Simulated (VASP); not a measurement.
# SnO2 (Cassiterite) (P4_2/mnm) in VASP: single point with LDA

Aim: the single point of SnO2 (Cassiterite) with LDA.

Program: VASP 6.6.1. These are calculated values, not measurements. Logs are shortened: lines on timing, memory, paths and dates and some standing lists are left out, and cuts for length are marked.

**1. The cell of the first run**

Symmetry: P4_2/mnm, No. 136, tetragonal system. Conventional cell: a = 4.833 Å, b = 4.833 Å, c = 3.146 Å, α = 90.00°, β = 90.00°, γ = 90.00°. Sn (site symmetry mmm) has 6 O at 2.06 to 2.09 Å as nearest neighbours. Around O (site symmetry m2m) lie 3 Sn at 2.06 to 2.09 Å.

**2. Single point, LDA (biaxial strain +2%)**

Input file INCAR:

```
  PREC = Accurate
  ENCUT = 520
  EDIFF = 1E-6
  ISMEAR = 0
  SIGMA = 0.01
  LREAL = F
  LASPH = T
  NELM = 80
  ALGO = Normal
  ISIF = 2
  LWAVE = F
  LCHARG = F
  GGA = CA
  NBANDS = 35
  LUSENCCL = F
```

Input file KPOINTS:

```
Automatic mesh
0
Gamma
  4 4 6
```

Input file POSCAR:

```
SnO2
1.0
    4.8327600000      0.0000000000      0.0000000000
    0.0000000000      4.8327600000      0.0000000000
    0.0000000000      0.0000000000      3.1455072670
Sn O
2 4
Direct
    0.0000000000      0.0000000000      0.0000000000
    0.5000000000      0.5000000000      0.5000000000
    0.3062740542      0.3062740542      0.0000000000
    0.1937259458      0.8062740542      0.5000000000
    0.6937259458      0.6937259458      0.0000000000
    0.8062740542      0.1937259458      0.5000000000
```

Potentials or basis: VASP PAW LDA potentials, release 64 (Sn_d, O).

The run is started by

```sh
$ cat potpaw_LDA.64/Sn_d/POTCAR potpaw_LDA.64/O/POTCAR > POTCAR
$ mpirun -np 1 vasp_std > vasp.out
```

OUTCAR:

```text
PREC = Accurate
   ENCUT = 520
   EDIFF = 1E-6
   ISMEAR = 0
   LREAL = F
   LASPH = T
   NELM = 80
   ISIF = 2
   GGA = CA

 ion  position               nearest neighbor table
   1  0.000  0.000  0.000-   4 2.06   6 2.06   4 2.06   6 2.06   5 2.09   3 2.09
   2  0.500  0.500  0.500-   3 2.06   5 2.06   3 2.06   5 2.06   4 2.09   6 2.09
   3  0.306  0.306  0.000-   2 2.06   2 2.06   1 2.09
   4  0.194  0.806  0.500-   1 2.06   1 2.06   2 2.09
   5  0.694  0.694  0.000-   2 2.06   2 2.06   1 2.09
   6  0.806  0.194  0.500-   1 2.06   1 2.06   2 2.09

  LATTYP: Found a simple tetragonal cell.
 ALAT       =     4.8327600000
 C/A-ratio  =     0.6508718138

  Lattice vectors:

 A1 = (   4.8327600000,   0.0000000000,   0.0000000000)
 A2 = (   0.0000000000,   4.8327600000,   0.0000000000)
 A3 = (   0.0000000000,   0.0000000000,   3.1455072670)

Analysis of symmetry for initial positions (statically):
=====================================================================
 Subroutine PRICEL returns:
 Original cell was already a primitive cell.

 Routine SETGRP: Setting up the symmetry group for a
 simple tetragonal supercell.

 Subroutine GETGRP returns: Found 16 space group operations
 (whereof  8 operations were pure point group operations)
 out of a pool of 16 trial point group operations.

The static configuration has the point symmetry D_2h.
 The point group associated with its full space group is D_4h.

Analysis of symmetry for dynamics (positions and initial velocities):
=====================================================================
 Subroutine PRICEL returns:
 Original cell was already a primitive cell.

 Routine SETGRP: Setting up the symmetry group for a
 simple tetragonal supercell.

 Subroutine GETGRP returns: Found 16 space group operations
 (whereof  8 operations were pure point group operations)
 out of a pool of 16 trial point group operations.

The dynamic configuration has the point symmetry D_2h.
 The point group associated with its full space group is D_4h.

 Subroutine INISYM returns: Found 16 space group operations
 (whereof  8 operations are pure point group operations),
 and found     1 'primitive' translations

----------------------------------------------------------------------------------------

                                     Primitive cell

  volume of cell :      73.4651

  direct lattice vectors                    reciprocal lattice vectors
     4.832760000  0.000000000  0.000000000     0.206921097  0.000000000  0.000000000
     0.000000000  4.832760000  0.000000000     0.000000000  0.206921097  0.000000000
     0.000000000  0.000000000  3.145507267     0.000000000  0.000000000  0.317913747

  length of vectors
     4.832760000  4.832760000  3.145507267     0.206921097  0.206921097  0.317913747

  position of ions in fractional coordinates (direct lattice)
     0.000000000  0.000000000  0.000000000
     0.500000000  0.500000000  0.500000000
     0.306274054  0.306274054  0.000000000
     0.193725946  0.806274054  0.500000000
     0.693725946  0.693725946  0.000000000
     0.806274054  0.193725946  0.500000000

  ion indices of the primitive-cell ions
   primitive index   ion index
                 1           1
                 2           2
                 3           3
                 4           4
                 5           5
                 6           6

----------------------------------------------------------------------------------------

 KPOINTS: Automatic mesh

Automatic generation of k-mesh.
 Grid dimensions read from file:
 generate k-points for:    4    4    6

 Generating k-lattice:

  Cartesian coordinates                     Fractional coordinates (reciprocal lattice)
     0.051730274  0.000000000  0.000000000     0.250000000  0.000000000  0.000000000
     0.000000000  0.051730274  0.000000000     0.000000000  0.250000000  0.000000000
     0.000000000  0.000000000  0.052985624     0.000000000  0.000000000  0.166666667

  Length of vectors
     0.051730274  0.051730274  0.052985624

  Shift w.r.t. Gamma in fractional coordinates (k-lattice)
     0.000000000  0.000000000  0.000000000

 Subroutine IBZKPT returns following result:
 ===========================================

 Found     24 irreducible k-points:

 Following reciprocal coordinates:
            Coordinates               Weight
  0.000000  0.000000  0.000000      1.000000
  0.250000  0.000000  0.000000      4.000000
  0.500000  0.000000  0.000000      2.000000
  0.250000  0.250000  0.000000      4.000000
  0.500000  0.250000  0.000000      4.000000
  0.500000  0.500000  0.000000      1.000000
[... 16 lines left out ...]
  0.500000  0.250000  0.500000      4.000000
  0.500000  0.500000  0.500000      1.000000
   k-points           NKPTS =     24   k-points in BZ     NKDIM =     24   number of bands    NBANDS=     35
   number of dos      NEDOS =    301   number of ions     NIONS =      6
   total plane-waves  NPLWV =  31104
   dimension x,y,z NGX =    36 NGY =   36 NGZ =   24
   dimension x,y,z NGXF=    72 NGYF=   72 NGZF=   48
   ions per type =               2   4
   NGX,Y,Z   is equivalent  to a cutoff of  12.38, 12.38, 12.68 a.u.
   NGXF,Y,Z  is equivalent  to a cutoff of  24.77, 24.77, 25.37 a.u.
 SYSTEM =  unknown system
   PREC   = accura    normal or accurate (medium, high low for compatibility)
   ISTART =      0    job   : 0-new  1-cont  2-samecut
   ICHARG =      2    charge: 1-file 2-atom 10-const
   ISPIN  =      1    spin polarized calculation?
   LNONCOLLINEAR =      F non collinear calculations
   LSORBIT =      F    spin-orbit coupling
   LASPH  =      T    aspherical Exc in radial PAW
   ENCUT  =  520.0 eV  38.22 Ry    6.18 a.u.   8.99  8.99  5.85*2*pi/ulx,y,z
   NELM   =     80;   NELMIN=  2; NELMDL= -5     # of ELM steps
   EDIFF  = 0.1E-05   stopping-criterion for ELM
   LREAL  =      F    real-space projection
   EDIFFG = 0.1E-04   stopping-criterion for IOM
   NSW    =      0    number of steps for IOM
   IBRION =     -1    ionic relax: 0-MD 1-quasi-New 2-CG
   NFREE  =      0    steps in history (QN), initial steepest desc. (CG)
   ISIF   =      2    stress and relaxation
   ISYM   =      2    0-nonsym 1-usesym 2-fastsym
   POTIM  = 0.5000    time-step for ionic-motion
   TEBEG  =    0.0;   TEEND  =   0.0 temperature during run
   PSTRESS=    0.0 pullay stress
   NELECT =      52.0000    total number of electrons
   NUPDOWN=      -1.0000    fix difference up-down
   EMIN   =  10.00;   EMAX   =-10.00  energy-range for DOS
   EFERMI =   0.00;   METHOD = LEGACY
   ISMEAR =     0;   SIGMA  =   0.01  broadening in eV -4-tet -1-fermi 0-gaus
   EFERMI_NEDOS =   21; number of points for ismear=-14 and -15
   IALGO  =     38    algorithm
   IMIX   =      4    mixing-type and parameters
     AMIX     =   0.40;   BMIX     =  1.00
     AMIX_MAG =   1.60;   BMIX_MAG =  1.00
  volume/ion in A,a.u.               =      12.24        82.63
  Fermi-wavevector in a.u.,A,eV,Ry     =   1.458979  2.757070 28.961610  2.128618
  Thomas-Fermi vector in A             =   2.575600
   LORBIT       =      0    0 simple, 1 ext, 2 COOP (PROOUT), +10 PAW based schemes
   GGA     = CA    functional components
   LHFCALC =     F    Hartree Fock is set to
   AEXX    =    0.0000 exact exchange contribution
   IVDW    =     0    specifies the selected vdW correction
   LEPSILON=     F    determine dielectric tensor
   LRPA    =     F    only Hartree local field effects (RPA)
 non-spin polarized calculation
 Gauss-broadening in eV      SIGMA  =   0.01
  energy-cutoff  :      520.00
  volume of cell :       73.47
 maximum number of plane-waves:      2024
 NGX is ok and might be reduce to    36
   NGX = 17   NGY = 17   NGZ = 11

 number of electron      52.0000004 magnetization

 Free energy of the ion-electron system (eV)
  ---------------------------------------------------
  ext. energy  EPLUGINS =         0.00000000
  ---------------------------------------------------
  free energy    TOTEN  =       -42.21762822 eV

  energy without entropy =      -42.21762822  energy(sigma->0) =      -42.21762822

 E-fermi :   5.6466     XC(G=0): -11.6484

 val. band max:        5.5427177213   @ k =   0.0000   0.0000   0.0000
 cond. band min:       6.5024666989   @ k =   0.0000   0.0000   0.0000
 fundamental gap:      0.9597489775
 Fermi energy:         5.6466422668

 k-point     1 :       0.0000    0.0000    0.0000
  band No.  band energies     occupation
      1     -15.4519      2.00000
      2     -14.8037      2.00000
      3     -14.4881      2.00000
      4     -14.4655      2.00000
      5     -14.4655      2.00000
      6     -14.3453      2.00000
[... 27 lines left out ...]
     34      16.8759      0.00000
     35      17.6060      0.00000

 k-point     2 :       0.2500    0.0000    0.0000
  band No.  band energies     occupation
      1     -15.3687      2.00000
      2     -14.8986      2.00000
      3     -14.4834      2.00000
      4     -14.4624      2.00000
      5     -14.4623      2.00000
      6     -14.4076      2.00000
[... 27 lines left out ...]
     34      16.9815      0.00000
     35      17.5645      0.00000

 k-point     3 :       0.5000    0.0000    0.0000
  band No.  band energies     occupation
      1     -15.1461      2.00000
      2     -15.1461      2.00000
      3     -14.4646      2.00000
      4     -14.4646      2.00000
      5     -14.4591      2.00000
      6     -14.4591      2.00000
[... 27 lines left out ...]
     34      17.4303      0.00000
     35      17.8987      0.00000
[... 723 lines left out ...]
 k-point    23 :       0.5000    0.2500    0.5000
  band No.  band energies     occupation
      1     -15.3556      2.00000
      2     -15.3556      2.00000
      3     -14.5913      2.00000
      4     -14.5913      2.00000
      5     -14.3647      2.00000
      6     -14.3647      2.00000
[... 27 lines left out ...]
     34      16.5367      0.00000
     35      17.8700      0.00000

 k-point    24 :       0.5000    0.5000    0.5000
  band No.  band energies     occupation
      1     -15.2837      2.00000
      2     -15.2837      2.00000
      3     -14.7141      2.00000
      4     -14.7141      2.00000
      5     -14.3634      2.00000
      6     -14.3634      2.00000
[... 27 lines left out ...]
     34      16.3402      0.00000
     35      18.0777      0.00000

------------------------ aborting loop because EDIFF is reached ----------------------------------------

  FORCE on cell =-STRESS in cart. coord.  units (eV):
  Direction    XX          YY          ZZ          XY          YZ          ZX
  --------------------------------------------------------------------------------------
  -------------------------------------------------------------------------------------
  Total       -2.8313866     -2.8313866      0.3559043      0.0000000      0.0000000      0.0000000
  in kB      -61.7488119    -61.7488119      7.7618040      0.0000000      0.0000000      0.0000000
  external PRESSURE =     -38.5786066 kB  Pullay stress =       0.0000000 kB

 VOLUME and BASIS-vectors are now :
 -----------------------------------------------------------------------------
  energy-cutoff  :      520.00
  volume of cell :       73.47
      direct lattice vectors                 reciprocal lattice vectors
     4.832760000  0.000000000  0.000000000     0.206921097  0.000000000  0.000000000
     0.000000000  4.832760000  0.000000000     0.000000000  0.206921097  0.000000000
     0.000000000  0.000000000  3.145507267     0.000000000  0.000000000  0.317913747

 POSITION                                       TOTAL-FORCE (eV/Angst)
 -----------------------------------------------------------------------------------
      0.00000      0.00000      0.00000         0.000000      0.000000     -0.000000
      2.41638      2.41638      1.57275         0.000000      0.000000     -0.000000
      1.48015      1.48015      0.00000        -0.025706     -0.025706     -0.000000
      0.93623      3.89653      1.57275         0.025706     -0.025706     -0.000000
      3.35261      3.35261      0.00000         0.025706      0.025706      0.000000
      3.89653      0.93623      1.57275        -0.025706      0.025706     -0.000000
 -----------------------------------------------------------------------------------
    total drift:                                0.000000      0.000000      0.000000

  FREE ENERGIE OF THE ION-ELECTRON SYSTEM (eV)
  ---------------------------------------------------
  free  energy   TOTEN  =       -42.2176282233 eV

  energy  without entropy=      -42.2176282233  energy(sigma->0) =      -42.21762822
```

It took 44 s on 1 × NVIDIA H100 80GB with 1 thread of AMD EPYC 7R13 (Zen 3), shared host; peak memory 1.3 GiB.

Results:

* Free energy: -42.2176 eV
* Pressure: -3.9 GPa
* Largest force: 0.036 eV/Å
* Band gap on the k mesh: 0.96 eV, direct

Forces on the atoms (eV/Å):
```
Sn   0.000  0.000  0.000
Sn   0.000  0.000  0.000
O   -0.026 -0.026  0.000
O    0.026 -0.026  0.000
O    0.026  0.026  0.000
O   -0.026  0.026  0.000
```

Caveat: spin-orbit coupling is left out, which moves the levels of the heavy elements.
